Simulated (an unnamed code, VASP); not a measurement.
# Al5HO8: VASP beside the unnamed code

One calculation is typed for both programs; each brings its own data sets. How far apart do they land? Of the first pair: The structure shown is the start of the unnamed-code relaxation below; VASP solves that cell, so the two are compared at the walk's first step.

Program: the unnamed code. Level of theory: plane waves, with VASP 6.6.1 beside it; PBE with D3(BJ). Results are calculated unless marked as measured.

### Step 1. The structure

Symmetry: P6_3mc, No. 186, hexagonal system. Conventional cell: a = 5.615 Å, b = 5.615 Å, c = 8.824 Å, α = 90.00°, β = 90.00°, γ = 120.00°. Nearest to Al lie 6 O at 1.85 to 1.97 Å. Nearest to Al lie 4 O at 1.81 to 1.83 Å. Nearest to Al lie 6 O at 1.87 to 2.04 Å. Nearest to O lie 4 Al at 1.81 to 2.04 Å. Nearest to O lie 3 Al at 1.85 to 1.87 Å. O has 4 Al at 1.83 to 1.90 Å nearest. Farther neighbours and most contacts between anions are not listed.

### Step 2. The unnamed code: relaxation, PBE with D3(BJ)

The unnamed code runs on its PAW soft_1 files.

The two programs are compared at the cell with which this relaxation starts, whose forces are those of its first step.

input.yaml

```yaml
crystal:
  lattice:
    - [5.6153273728, 0.0, 0.0]
    - [-2.8076636864, 4.8630161554, 0.0]
    - [0.0, 0.0, 8.8241]
  atoms:
    - { symbol: Al, position: [0.165695, 0.33139, 0.64208] }
    - { symbol: Al, position: [0.834305, 0.66861, 0.14208] }
    - { symbol: Al, position: [0.3333333333, 0.6666666667, 0.95941] }
    - { symbol: Al, position: [0.6666666667, 0.3333333333, 0.45941] }
    - { symbol: Al, position: [0.6666666667, 0.3333333333, 0.84776] }
    - { symbol: Al, position: [0.3333333333, 0.6666666667, 0.34776] }
    - { symbol: Al, position: [0.165695, 0.834305, 0.64208] }
    - { symbol: Al, position: [0.834305, 0.165695, 0.14208] }
    - { symbol: Al, position: [0.66861, 0.834305, 0.64208] }
    - { symbol: Al, position: [0.33139, 0.165695, 0.14208] }
    - { symbol: O, position: [0.485535, 0.97107, 0.50659] }
    - { symbol: O, position: [0.514465, 0.02893, 0.00659] }
    - { symbol: O, position: [0.83421, 0.66842, 0.74443] }
    - { symbol: O, position: [0.16579, 0.33158, 0.24443] }
    - { symbol: O, position: [0.3333333333, 0.6666666667, 0.75229] }
    - { symbol: O, position: [0.6666666667, 0.3333333333, 0.25229] }
    - { symbol: O, position: [0.0, 0.0, 0.02416] }
    - { symbol: O, position: [0.0, 0.0, 0.52416] }
    - { symbol: O, position: [0.514465, 0.485535, 0.00659] }
    - { symbol: O, position: [0.485535, 0.514465, 0.50659] }
    - { symbol: O, position: [0.97107, 0.485535, 0.00659] }
    - { symbol: O, position: [0.02893, 0.514465, 0.50659] }
    - { symbol: O, position: [0.33158, 0.16579, 0.74443] }
    - { symbol: O, position: [0.66842, 0.83421, 0.24443] }
    - { symbol: O, position: [0.83421, 0.16579, 0.74443] }
    - { symbol: O, position: [0.16579, 0.83421, 0.24443] }
    - { symbol: H, position: [0.0, 0.0, 0.41316] }
    - { symbol: H, position: [0.0, 0.0, 0.91316] }
kpoints:
  mp_grid: { grid: [3, 3, 2] }
scf:
  occupations: { method: fermi_dirac, width: 0.05 }
hamiltonian:
  xc: pbe
  dispersion: d3bj
  pseudopotentials: { kind: paw, paw: { folder: soft_1 } }
output:
  forces: true
  stress: true
relax:
  f_tol: 0.02
  max_steps: 150
  escape_saddle: false
  cell: { stress_tol: 0.1, fix: [] }
```

Run with:

```bash
dft run input.yaml --threads 8 --pin off --max-ram 16384MiB --backend cpu --events-out ev --progress --plain --runs-dir out
```

Numbers of over 12 decimals in the logs are rounded to 6 here.

The log of the run:

```text
Engine: dft, aarch64-unknown-linux-gnu
Pseudopotentials: kind: paw
Pseudopotential: Al, paw, valence charge 3, recommended cutoff 420 eV (normal), soft_1/Al.paw
Pseudopotential: O, paw, valence charge 6, recommended cutoff 420 eV (normal), soft_1/O.paw
Pseudopotential: H, paw, valence charge 1, recommended cutoff 420 eV (normal), soft_1/H.paw
Functional definition: PBE
  parameter kappa = 0.804
  parameter beta = 0.066725
  exchange = pbe_x(kappa = kappa, mu = beta*pi^2/3)
  correlation = pbe_c(beta = beta)
Crystal: 28 atoms, lattice volume = 240.963 Å³
Basis set: ecut = 420 eV, 4721 PW (Γ), exchange–correlation on 80×80×120 points (8 copies of the dense FFT grid, shifted against one another)
Bands: 92, of which v1, the nominal top of the filled ones, is band 64 counted from 1 (63 counted from 0)
Symmetry: 12 space group operations
Space group: P63mc (ITA 186), of the structure as read, at distance tolerance 6.2e-5 Å
k-points: 6 of 18
Non-local potential: Al, projectors of the file, l = 0: 2, l = 1: 2, l = 2: 1
Non-local potential: O, projectors of the file, l = 0: 2, l = 1: 2, l = 2: 1
Non-local potential: H, projectors of the file, l = 0: 2, l = 1: 1
PAW form: soft (Blöchl's): semilocal exchange-correlation on the pseudo side does not see the compensation charge
PAW one-centre angular grid: Al, 110 points (default); XC on 64 Gauss nodes
PAW one-centre angular grid: O, 110 points (default); XC on 64 Gauss nodes
PAW one-centre angular grid: H, 110 points (default); XC on 64 Gauss nodes
Initial density: superposition of atomic densities (chi_scale 0.1, normalization cell, long waves kept (reshape's long-wave potential 0.01 eV rms))
Initial wavefunctions: pseudopotential atomic-orbital guess
Functional: x = pbe(κ = 0.804, μ = 0.219515), c = pbe(β = 0.066725)
SCF iter   1: F=—  HF=-14540.710259 eV  |F-HF|=—  |Δ(HF+E_count)|=         —  Δρ=1.33e-1  dr2=4.09e1  ethr=3.10e-3  ⟨swp⟩=6.3  Hψ=2395  notcnv=0  defer=74
preconditioner: auto → Resta (q_TF=auto, 2.455 Å⁻¹)  ε∞=3.2  [insulator: Δε(μ)=6.300 eV  Ē_g=18.210 eV  σ=0.050 eV  W_gap=1.00  n_scr=54 (ndim 8)  ℏωp=27.1 eV  f_vac=0.000  D(μ)=0.00/eV (n_scr^D=0)  ε∞_Penn≈3.2]
SCF iter   2: F=—  HF=-14530.067548 eV  |F-HF|=—  |Δ(HF+E_count)|=    1.06e1  Δρ=4.51e-2  dr2=2.51e0  ethr=3.10e-3  ⟨swp⟩=3.0  Hψ=1111  notcnv=0  defer=135
SCF iter   3: F=—  HF=-14529.762329 eV  |F-HF|=—  |Δ(HF+E_count)|=   3.05e-1  Δρ=2.29e-2  dr2=7.64e-1  ethr=1.96e-3  ⟨swp⟩=2.0  Hψ=667  notcnv=0  defer=135
SCF iter   4: F=—  HF=-14529.758536 eV  |F-HF|=—  |Δ(HF+E_count)|=   3.79e-3  Δρ=4.80e-3  dr2=3.59e-2  ethr=5.97e-4  ⟨swp⟩=3.5  Hψ=798  notcnv=0  defer=135
SCF iter   5: F=—  HF=-14529.753524 eV  |F-HF|=—  |Δ(HF+E_count)|=   5.01e-3  Δρ=1.23e-3  dr2=2.26e-3  ethr=2.81e-5  ⟨swp⟩=2.0  Hψ=986  notcnv=0  defer=135
SCF iter   6: F=—  HF=-14529.756507 eV  |F-HF|=—  |Δ(HF+E_count)|=   2.98e-3  Δρ=3.48e-4  dr2=2.33e-4  ethr=1.76e-6  ⟨swp⟩=2.0  Hψ=847  notcnv=0  defer=135
SCF iter   7: F=—  HF=-14529.756657 eV  |F-HF|=—  |Δ(HF+E_count)|=   1.49e-4  Δρ=2.38e-4  dr2=9.23e-5  ethr=1.82e-7  ⟨swp⟩=2.0  Hψ=796  notcnv=0  defer=135
SCF iter   8: F=—  HF=-14529.757237 eV  |F-HF|=—  |Δ(HF+E_count)|=   5.81e-4  Δρ=4.38e-5  dr2=2.96e-6  ethr=7.21e-8  ⟨swp⟩=2.0  Hψ=753  notcnv=0  defer=135
SCF iter   9: F=-14529.757240 eV  HF=-14529.757240 eV  |F-HF|=5.59e-8  |Δ(HF+E_count)|=   2.50e-6  Δρ=6.72e-6  dr2=7.41e-8  ethr=7.81e-11  ⟨swp⟩=4.0  Hψ=2150  notcnv=0
SCF 1 converged in 9 iterations: F = -14529.757240 eV  dr2 = 7.41e-8
  greatest PAW one-centre occupation: 0.861 electrons in one spin orbital (limit 2), on the O atom at site 16 (counted from 0), in its partial waves of l = 0
relax step   1: F+E_penalty+E_count = -14529.75723999 eV  Δ(F+E_penalty+E_count) = +0.000e0 eV  max|allowed force component| = 3.708e-1 eV/Å  Δτ_max = 0.0000 Å  P = -1.441 GPa  Ω = 240.963 Å³  (9 SCF iters, dr2 threshold 1.00e-7 eV, accepted)
[...]
relax step   4: F+E_penalty+E_count = -14529.79320257 eV  Δ(F+E_penalty+E_count) = -5.748e-4 eV  max|allowed force component| = 2.303e-2 eV/Å  Δτ_max = 0.0012 Å  P = +0.024 GPa  Ω = 238.507 Å³  energy of the carried Pulay correction = +7.441e-3 eV  (4 SCF iters, dr2 threshold 1.32e-7 eV, accepted)
[...]
relax step   5: F+E_penalty+E_count = -14529.79327046 eV  Δ(F+E_penalty+E_count) = -6.789e-5 eV  max|allowed force component| = 5.872e-3 eV/Å  Δτ_max = 0.0009 Å  P = +0.018 GPa  Ω = 238.511 Å³  energy of the carried Pulay correction = +7.429e-3 eV  (5 SCF iters, dr2 threshold 3.32e-8 eV, accepted)
[...]
relax step   6: F+E_penalty+E_count = -14529.78628387 eV  Δ(F+E_penalty+E_count) = +6.987e-3 eV  max|allowed force component| = 5.850e-3 eV/Å  Δτ_max = 0.0000 Å  P = -0.041 GPa  Ω = 238.511 Å³  stress off target by 5.57e-2 GPa  SCF on the basis re-selected at this cell (its energy is not comparable with the rows above)  (4 SCF iters)
basis re-selected at this cell: Δ(F+E_penalty+E_count) = +6.987e-3 eV, ΔP = -0.059 GPa vs the last step (what re-selecting the basis moved, of the pressure what is left beyond the Pulay correction that the steps carried, after the strain that the cell walked since its last selection, with what the two solves' SCF thresholds leave and, on support functions, any second-order correction that the steps lacked; it is no m [...]
SCF converged after 4 iterations
Free energy (F): -14529.786284 eV
Harris-Foulkes:  -14529.786284 eV  (|F-HF|=2.36e-11)
Internal energy: -14529.786284 eV  (E = F + TS)
E sigma→0 (E₀):  -14529.786284 eV
Fermi energy:    9.876159 eV
--- Per-component energies (eV) ---
  E_band       = 48.488854
  E_kinetic    = 3041.641152
  E_local      = -5524.489001  (includes V_loc(G=0)·N_el)
  E_nonlocal   = 933.246039
  E_hartree    = 2077.029635
  E_xc         = -1566.492039
  E_vxc        = -1812.205312  (∫ρ·V_xc dr)
  E_paw        = -7310.060285  (= ΣΔE_a)
  E_vpaw       = -743.774767  (= ΣTr[D̂ρ^β])
  E_aug_tail   = 0.010698  (compensation charges beyond the density's cutoff)
  E_ewald      = -6174.855337
  E_disp       = -5.817148  (pairwise vdW)
  E_smearing   = -0.000000  (= −TS)
  E_closure    = 0.000000  (closes the sum)
  Σ components = -14529.786284   (vs F -14529.786284, Δ=0.00e0)
--- Forces (eV/Å), atoms counted from 1 ---
  atom   1  Al    -0.00000000    -0.00396461     0.00501382
  atom   2  Al     0.00000000     0.00396461     0.00501382
  atom   3  Al     0.00000000    -0.00000000     0.00509138
  atom   4  Al     0.00000000     0.00000000     0.00509138
  atom   5  Al     0.00000000    -0.00000000     0.00584800
  atom   6  Al     0.00000000     0.00000000     0.00584800
  atom   7  Al    -0.00343346     0.00198231     0.00501382
  atom   8  Al     0.00343346    -0.00198231     0.00501382
  atom   9  Al     0.00343346     0.00198231     0.00501382
  atom  10  Al    -0.00343346    -0.00198231     0.00501382
  atom  11  O      0.00000000    -0.00089547    -0.00471966
  atom  12  O     -0.00000000     0.00089547    -0.00471966
  atom  13  O      0.00000000     0.00086238    -0.00274897
  atom  14  O      0.00000000    -0.00086238    -0.00274897
  atom  15  O      0.00000000    -0.00000000    -0.00111500
  atom  16  O      0.00000000     0.00000000    -0.00111500
  atom  17  O      0.00000000     0.00000000    -0.00482366
  atom  18  O      0.00000000    -0.00000000    -0.00482366
  atom  19  O      0.00077550    -0.00044774    -0.00471966
  atom  20  O     -0.00077550     0.00044774    -0.00471966
  atom  21  O     -0.00077550    -0.00044774    -0.00471966
  atom  22  O      0.00077550     0.00044774    -0.00471966
  atom  23  O     -0.00074684    -0.00043119    -0.00274897
  atom  24  O      0.00074684     0.00043119    -0.00274897
  atom  25  O      0.00074684    -0.00043119    -0.00274897
  atom  26  O     -0.00074684     0.00043119    -0.00274897
  atom  27  H      0.00000000     0.00000000     0.00233102
  atom  28  H      0.00000000    -0.00000000     0.00233102
  max |Σ_I F_I| component: 6.53e-5 eV/Å
--- Stress (GPa, compression-positive) ---
       -0.033566       0.000000      -0.000000
       -0.000000      -0.033566      -0.000000
       -0.000000      -0.000000      -0.055698
  P = ⅓ Tr σ = -0.0409 GPa (-0.409 kbar)
--- Relaxed structure (5 steps of the walk, 5 accepted, 1 SCFs on fresh bases) ---
  F+E_penalty+E_count = -14529.78628387 eV   max|allowed force component| = 5.850e-3 eV/Å   (the final SCF, on the basis selected at the relaxed cell)
  cell:  # Å, volume = 238.5110 Å³
    - [5.601659, 0.0, 0]
    - [-2.800829, 4.851179, 0]
    - [0, 0, 8.776968]
  atoms:
    - { symbol: Al, position: [0.165713, 0.331426, 0.641980] }
    - { symbol: Al, position: [0.834287, 0.668574, 0.141980] }
    - { symbol: Al, position: [0.333333, 0.666667, 0.960998] }
    - { symbol: Al, position: [0.666667, 0.333333, 0.460998] }
    - { symbol: Al, position: [0.666667, 0.333333, 0.848861] }
    - { symbol: Al, position: [0.333333, 0.666667, 0.348861] }
    - { symbol: Al, position: [0.165713, 0.834287, 0.641980] }
    - { symbol: Al, position: [0.834287, 0.165713, 0.141980] }
    - { symbol: Al, position: [0.668574, 0.834287, 0.641980] }
    - { symbol: Al, position: [0.331426, 0.165713, 0.141980] }
    - { symbol: O, position: [0.485395, 0.970791, 0.506492] }
    - { symbol: O, position: [0.514605, 0.029209, 0.00649248] }
    - { symbol: O, position: [0.834258, 0.668516, 0.745327] }
    - { symbol: O, position: [0.165742, 0.331484, 0.245327] }
    - { symbol: O, position: [0.333333, 0.666667, 0.753635] }
    - { symbol: O, position: [0.666667, 0.333333, 0.253635] }
    - { symbol: O, position: [0, 0, 0.021902] }
    - { symbol: O, position: [0, 0, 0.521902] }
    - { symbol: O, position: [0.514605, 0.485395, 0.00649248] }
    - { symbol: O, position: [0.485395, 0.514605, 0.506492] }
    - { symbol: O, position: [0.970791, 0.485395, 0.00649248] }
    - { symbol: O, position: [0.029209, 0.514605, 0.506492] }
    - { symbol: O, position: [0.331484, 0.165742, 0.745327] }
    - { symbol: O, position: [0.668516, 0.834258, 0.245327] }
    - { symbol: O, position: [0.834258, 0.165742, 0.745327] }
    - { symbol: O, position: [0.165742, 0.834258, 0.245327] }
    - { symbol: H, position: [0, 0, 0.409285] }
    - { symbol: H, position: [0, 0, 0.909285] }
```

Run time: 15 s. Hardware: 8 threads of Arm Neoverse N1, shared host; peak memory 0.82 GiB.

(Part 1 of 3 ends here.)

[Lines on the potential files, build, host, timing and source positions are cut from VASP's logs without a mark.]

[Logs are printed without paths, hosts, clocks, repeated set-up lines and the standing remarks that a program may print on its own settings, such as how far it seeks lower states.]

[Hosts, paths, dates, database ids (printed as entryN), source tags and the programs' standing remarks are cut or masked in the printed files.]

[VASP runs that did not converge can be left out without a line of their own.]
